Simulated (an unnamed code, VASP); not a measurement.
# AlP: VASP beside the unnamed code

Aim: how closely do two programs agree when they are given the same cell, functional and k mesh?

Method: plane waves, with VASP 6.6.1 beside it; zone-centre phonons at PBEsol with D3(BJ), in the unnamed code.

### 1. The structure

The structure is cubic, space group F-43m (No. 216). Conventional cell: a = 5.428 Å, b = 5.428 Å, c = 5.428 Å, α = 90.00°, β = 90.00°, γ = 90.00°. Nearest to P lie 4 Al at 2.35 Å. Al has 4 P at 2.35 Å nearest. Farther neighbours are not listed.

### 2. The unnamed code: zone-centre phonons, PBEsol with D3(BJ)

The unnamed code runs on its default PAW (the set named soft_2) files.

Second derivatives magnify differences that forces hide, and they need a tight electronic threshold.

input.yaml

```yaml
crystal:
  lattice:
    - [0.0, 2.7140433839, 2.7140433839]
    - [2.7140433839, 0.0, 2.7140433839]
    - [2.7140433839, 2.7140433839, 0.0]
  atoms:
    - { symbol: P, position: [0.25, 0.25, 0.25] }
    - { symbol: Al, position: [0.0, 0.0, 0.0] }
hamiltonian:
  xc: pbesol
  pseudopotentials: { kind: paw }
  dispersion: d3bj
kpoints:
  mp_grid: { grid: [10, 10, 10] }
scf:
  occupations: { method: gaussian, width: 0.03 }
phonons:
  method: dfpt
  qpoints: [[0, 0, 0]]
```

Started as:

```bash
> dft run input.yaml --threads 4 --pin off --max-ram 9216MiB --backend cpu --events-out ev --progress --plain --runs-dir out
```

Numbers of over 12 decimals in the logs are rounded to 6 here.

The program printed:

```text
zone centre: on kpoints.mp_grid the ground state, and the responses unless they are solved on pairs of k-points, stand on 102 of the mesh's 1000 k-points, reduced under 8 symmetry operations, with k and −k counted as one. Each operation leaves every solved displacement unchanged or reverses it
Engine: dft, aarch64-unknown-linux-gnu
Pseudopotentials: kind: paw
Pseudopotential: P, paw, valence charge 5, recommended cutoff 420 eV (normal), P.paw
Pseudopotential: Al, paw, valence charge 3, recommended cutoff 420 eV (normal), Al.paw
Functional definition: PBEsol
  exchange = pbesol_x
  correlation = pbesol_c
Crystal: 2 atoms, lattice volume = 39.983 Å³
Basis set: ecut = 420 eV, 749 PW (Γ), exchange–correlation on 54×54×54 points (8 copies of the dense FFT grid, shifted against one another)
Bands: 8, of which v1, the nominal top of the filled ones, is band 4 counted from 1 (3 counted from 0)
Symmetry: 24 space group operations
k-points: 102 of 1000 (irreducible under 8 space group operations, time reversal used)
Non-local potential: P, projectors of the file, l = 0: 2, l = 1: 2, l = 2: 2
Non-local potential: Al, projectors of the file, l = 0: 2, l = 1: 2, l = 2: 1
PAW form: soft (Blöchl's): semilocal exchange-correlation on the pseudo side does not see the compensation charge
PAW frozen core: P, regenerated for the run's functional, and the local potential with it (the file was generated under x = pbe(κ = 0.804, μ = 0.219515), c = pbe(β = 0.066725))
PAW frozen core: Al, regenerated for the run's functional, and the local potential with it (the file was generated under x = pbe(κ = 0.804, μ = 0.219515), c = pbe(β = 0.066725))
PAW one-centre angular grid: P, 110 points (default); XC on 64 Gauss nodes
PAW one-centre angular grid: Al, 110 points (default); XC on 64 Gauss nodes
Initial density: superposition of atomic densities (neutral atoms: chi_scale 0, normalization atom), corrected by the library's trained network
Initial wavefunctions: pseudopotential atomic-orbital guess
Functional: x = pbesol(κ = 0.804, μ = 0.123457), c = pbesol(β = 0.046)
SCF iter   1: F=—  HF=-1266.278160 eV  |F-HF|=—  |Δ(HF+E_count)|=         —  Δρ=3.56e-3  dr2=8.88e-3  ethr=1.77e-3  ⟨swp⟩=6.4  Hψ=7824  notcnv=0
preconditioner: auto → none  [insulator: Δε(μ)=1.350 eV  Ē_g=9.977 eV  σ=0.030 eV  W_gap=1.00  n_scr=8 (ndim 8)  ℏωp=16.6 eV  f_vac=0.000  D(μ)=0.00/eV (n_scr^D=0)  ε∞_Penn≈3.8]
SCF iter   2: F=—  HF=-1266.275693 eV  |F-HF|=—  |Δ(HF+E_count)|=   2.47e-3  Δρ=1.03e-3  dr2=4.21e-4  ethr=1.11e-4  ⟨swp⟩=3.0  Hψ=2344  notcnv=0
SCF iter   3: F=—  HF=-1266.275707 eV  |F-HF|=—  |Δ(HF+E_count)|=   1.41e-5  Δρ=3.89e-4  dr2=5.54e-5  ethr=5.26e-6  ⟨swp⟩=1.6  Hψ=952  notcnv=0
SCF iter   4: F=—  HF=-1266.275720 eV  |F-HF|=—  |Δ(HF+E_count)|=   1.25e-5  Δρ=5.30e-5  dr2=6.29e-7  ethr=6.92e-7  ⟨swp⟩=2.3  Hψ=1200  notcnv=0
SCF iter   5: F=—  HF=-1266.275720 eV  |F-HF|=—  |Δ(HF+E_count)|=   5.57e-7  Δρ=3.41e-6  dr2=3.59e-9  ethr=7.86e-9  ⟨swp⟩=2.4  Hψ=1208  notcnv=0
SCF iter   6: F=—  HF=-1266.275720 eV  |F-HF|=—  |Δ(HF+E_count)|=   2.61e-9  Δρ=4.24e-7  dr2=1.14e-10  ethr=4.48e-11  ⟨swp⟩=2.1  Hψ=1225  notcnv=0
SCF iter   7: F=-1266.275720 eV  HF=-1266.275720 eV  |F-HF|=2.27e-13  |Δ(HF+E_count)|=  2.93e-11  Δρ=3.48e-8  dr2=4.06e-13  ethr=1.00e-12  ⟨swp⟩=7.1  Hψ=4834  notcnv=0
SCF 1 converged in 7 iterations: F = -1266.275720 eV  dr2 = 4.06e-13
  greatest PAW one-centre occupation: 0.778 electrons in one spin orbital (limit 2), on the P atom at site 0 (counted from 0), in its partial waves of l = 0
DFPT response loops at Γ: preconditioner auto → none (the input reference at scf.mixing.eps_inf says where Resta's filter doesn't serve); β = 0.50; Broyden in place of MSR1
SCF converged after 7 iterations
Free energy (F): -1266.275720 eV
Harris-Foulkes:  -1266.275720 eV  (|F-HF|=2.27e-13)
Internal energy: -1266.275720 eV  (E = F + TS)
E sigma→0 (E₀):  -1266.275720 eV
Fermi energy:    5.865600 eV
--- Per-component energies (eV) ---
  E_band       = 5.256564
  E_kinetic    = 94.253091
  E_local      = -80.766061  (includes V_loc(G=0)·N_el)
  E_nonlocal   = 45.087110
  E_hartree    = 24.264653
  E_xc         = -100.799668
  E_vxc        = -90.340559  (∫ρ·V_xc dr)
  E_paw        = -1009.156454  (= ΣΔE_a)
  E_vpaw       = -11.506320  (= ΣTr[D̂ρ^β])
  E_aug_tail   = 0.000001  (compensation charges beyond the density's cutoff)
  E_ewald      = -238.677192
  E_disp       = -0.546435  (pairwise vdW)
  E_core_change = 0.065235  (= ΣΔE_core)
  E_smearing   = -0.000000  (= −TS)
  E_closure    = -0.000000  (closes the sum)
  Σ components = -1266.275720   (vs F -1266.275720, Δ=0.00e0)
--- Band table (eV; the first three rows and the last of 102) ---
  k-point 0: bands = ["-6.4620", "5.1623", "5.1623", "5.1623", "8.5079", "9.6908", "9.6908", "9.6908"]
  k-point 1: bands = ["-6.3483", "4.2888", "5.0609", "5.0609", "8.8867", "9.8878", "9.8878", "9.9810"]
  k-point 2: bands = ["-6.0190", "2.7169", "4.8320", "4.8320", "8.6679", "10.2241", "10.2241", "11.3533"]
  k-point 101: bands = ["-3.9869", "0.1263", "1.9853", "2.3026", "8.9065", "10.0825", "12.0794", "12.3475"]
--- Phonons (Γ-DFPT): 2 representative perturbations + reference, on 102 of 1000 k-points (Σ response iterations 6) ---
  k mesh reduced under 8 symmetry operations, with k and −k counted as one. Each operation leaves every solved displacement unchanged or reverses it
  ASR residual: 1.345e-5 → 0.000e0 eV/Å²; symmetrization residual: 3.411e-7 eV/Å²
  pairwise dispersion correction: d3bj (s6 = 1.0, s8 = 2.9491, a1 = 0.4466, a2_bohr = 6.1742), with the weights of each atom's references fixed at the reference crystal's, and the forces and stress that the weights' published response gives there kept as a pressure on the atom's counted neighbours (hamiltonian.dispersion)
  ASR residual per site (eV/Å²): 4.46e-6 1.34e-5
  Γ frequencies (cm⁻¹): 0.00 0.00 0.00 446.60 446.60 446.60
  non-analytic LO–TO correction: not included (Born effective charges unavailable; polar crystals: no LO–TO splitting at Γ)
--- Phonons (arbitrary-q DFPT): 1 explicit q-point ---
  q = [0, 0, 0] (of the zone-centre solve; hermiticity 6.45e-8, symmetrization 1.01e-15): 0.00 0.00 0.00 446.60 446.60 446.60
  sum rule: each row above includes the acoustic sum rule's correction from the zone centre's row sums; it moved no ω² by more than (0.37 cm⁻¹)²
```

Elapsed: 2.9 s, on 4 threads of Arm Neoverse V1, shared host; peak memory 0.4 GiB.

### 3. VASP: zone-centre phonons, PBEsol with D3(BJ)

The same cell, functional, mesh and smearing now go to VASP, with its own data sets and cutoff.

Lines of VASP's logs that name or quote its potential files are left out.

INCAR

```
SYSTEM = AlP
PREC = Accurate
ENCUT = 450
EDIFF = 1E-08
NELM = 100
ISMEAR = 0
SIGMA = 0.03
LREAL = .FALSE.
ALGO = Normal
GGA = PS
IVDW = 12
NBANDS = 10
LORBIT = 11
LWAVE = .FALSE.
LCHARG = .FALSE.
KPAR = 8
IBRION = 6
NFREE = 2
POTIM = 0.015
NSW = 1
ISIF = 2
```

POSCAR

```
AlP
1.0
    0.0000000000      2.7140433839      2.7140433839
    2.7140433839      0.0000000000      2.7140433839
    2.7140433839      2.7140433839      0.0000000000
P Al
1 1
Direct
    0.2500000000      0.2500000000      0.2500000000
    0.0000000000      0.0000000000      0.0000000000
```

KPOINTS

```
Automatic mesh
0
Gamma
10 10 10
0 0 0
```

Potentials, in the order of the species: P and Al (PBE family, release 64).

Started as:

```bash
> mpirun -np 8 vasp_std
```

The program printed:

```text
[banner, memory and clock lines left out]
running    8 mpi-ranks, on    1 nodes
 distrk:  each k-point on    1 cores,    8 groups
 distr:  one band on    1 cores,    1 groups

 POSCAR found type information on POSCAR P Al
 POSCAR found :  2 types and       2 ions
|                                                                             |
|           W    W    AA    RRRRR   N    N  II  N    N   GGGG   !!!           |
|           W    W   A  A   R    R  NN   N  II  NN   N  G    G  !!!           |
|           W    W  A    A  R    R  N N  N  II  N N  N  G       !!!           |
|           W WW W  AAAAAA  RRRRR   N  N N  II  N  N N  G  GGG   !            |
|           WW  WW  A    A  R   R   N   NN  II  N   NN  G    G                |
|           W    W  A    A  R    R  N    N  II  N    N   GGGG   !!!           |
|                                                                             |
|     For optimal performance we recommend to set                             |
|       NCORE = 2 up to number-of-cores-per-socket                            |
|     NCORE specifies how many cores store one orbital (NPAR=cpu/NCORE).      |
|     This setting can greatly improve the performance of VASP for DFT.       |
|     The default, NCORE=1 might be grossly inefficient on modern             |
|     multi-core architectures or massively parallel machines. Do your        |
|     Unfortunately you need to use the default for GW and RPA                |
|     calculations (for HF NCORE is supported but not extensively tested      |
|     yet).                                                                   |
|                                                                             |

|                                                                             |
|               ----> ADVICE to this user running VASP <----                  |
|                                                                             |
|     You enforced a specific xc type in the INCAR file but a different       |
|     [... a line on the potential file left out ...]
|     I HOPE YOU KNOW WHAT YOU ARE DOING!                                     |
|                                                                             |

 LDA part: xc-table for (Slater+PW92), standard interpolation
 POSCAR, INCAR and KPOINTS ok, starting setup
 FFT: planning ... GRIDC
 FFT: planning ... GRID_SOFT
 FFT: planning ... GRID
 WAVECAR not read
 entering main loop
       N       E                     dE             d eps       ncg     rms          rms(c)
DAV:   1     0.976147249864E+01    0.97615E+01   -0.29297E+03   964   0.539E+02
DAV:   2    -0.105429977259E+02   -0.20304E+02   -0.19418E+02  1284   0.865E+01
DAV:   3    -0.113571088164E+02   -0.81411E+00   -0.81266E+00  1160   0.175E+01
DAV:   4    -0.113643073207E+02   -0.71985E-02   -0.71979E-02  1168   0.198E+00
DAV:   5    -0.113644171083E+02   -0.10979E-03   -0.10979E-03  1162   0.222E-01    0.446E+00
DAV:   6    -0.110483200419E+02    0.31610E+00   -0.60024E-01  1046   0.308E+00    0.277E+00
DAV:   7    -0.109920692965E+02    0.56251E-01   -0.21930E-01  1168   0.200E+00    0.131E+00
DAV:   8    -0.109895655202E+02    0.25038E-02   -0.14429E-02  1044   0.615E-01    0.166E-01
DAV:   9    -0.109894724175E+02    0.93103E-04   -0.78988E-04  1044   0.159E-01    0.617E-02
DAV:  10    -0.109895203950E+02   -0.47977E-04   -0.71269E-05  1060   0.487E-02    0.107E-02
DAV:  11    -0.109895232605E+02   -0.28655E-05   -0.70083E-06  1172   0.149E-02    0.108E-02
DAV:  12    -0.109895235408E+02   -0.28035E-06   -0.11731E-06  1078   0.535E-03    0.295E-03
DAV:  13    -0.109895235282E+02    0.12582E-07   -0.38492E-08  1070   0.123E-03    0.203E-03
DAV:  14    -0.109895234940E+02    0.34221E-07   -0.92014E-09   616   0.469E-04    0.575E-04
DAV:  15    -0.109895234801E+02    0.13926E-07   -0.29124E-09   502   0.272E-04    0.122E-04
DAV:  16    -0.109895234805E+02   -0.42701E-09   -0.14899E-10   488   0.890E-05
   1 F= -.11535811E+02 E0= -.11535811E+02  d E =-.298351E-15
[...]
2 F= -.11534622E+02 E0= -.11534622E+02  d E =-.184695E-11
[...]
3 F= -.11534622E+02 E0= -.11534622E+02  d E =-.184988E-11
[...]
4 F= -.11534622E+02 E0= -.11534622E+02  d E =-.184916E-11
 Finite differences progress:
  Degree of freedom:   2/  2
  Displacement:        1/  2
  Total:               3/  4
 bond charge predicted
       N       E                     dE             d eps       ncg     rms          rms(c)
DAV:   1    -0.109881378708E+02    0.19702E-03   -0.59659E-02  3444   0.155E+00    0.134E-01
DAV:   2    -0.109883381167E+02   -0.20025E-03   -0.21669E-03  4100   0.304E-01    0.595E-02
DAV:   3    -0.109883305681E+02    0.75486E-05   -0.82660E-05  3884   0.600E-02    0.268E-02
DAV:   4    -0.109883347221E+02   -0.41540E-05   -0.17944E-05  3964   0.270E-02    0.812E-03
DAV:   5    -0.109883349208E+02   -0.19875E-06   -0.15830E-06  3994   0.800E-03    0.379E-03
DAV:   6    -0.109883348989E+02    0.21909E-07   -0.25376E-07  3996   0.299E-03    0.105E-03
DAV:   7    -0.109883349009E+02   -0.19992E-08   -0.25440E-08  3088   0.968E-04
   5 F= -.11534622E+02 E0= -.11534622E+02  d E =-.184502E-11
 Finite differences progress:
  Degree of freedom:   2/  2
  Displacement:        2/  2
  Total:               4/  4
```

(Part 1 of 2 ends here.)

[Lines on the potential files, build, host, timing and source positions are cut from VASP's logs without a mark.]

[Logs are printed without paths, hosts, clocks, repeated set-up lines and the standing remarks that a program may print on its own settings, such as how far it seeks lower states.]

[Hosts, paths, dates, database ids (printed as entryN), source tags and the programs' standing remarks are cut or masked in the printed files.]
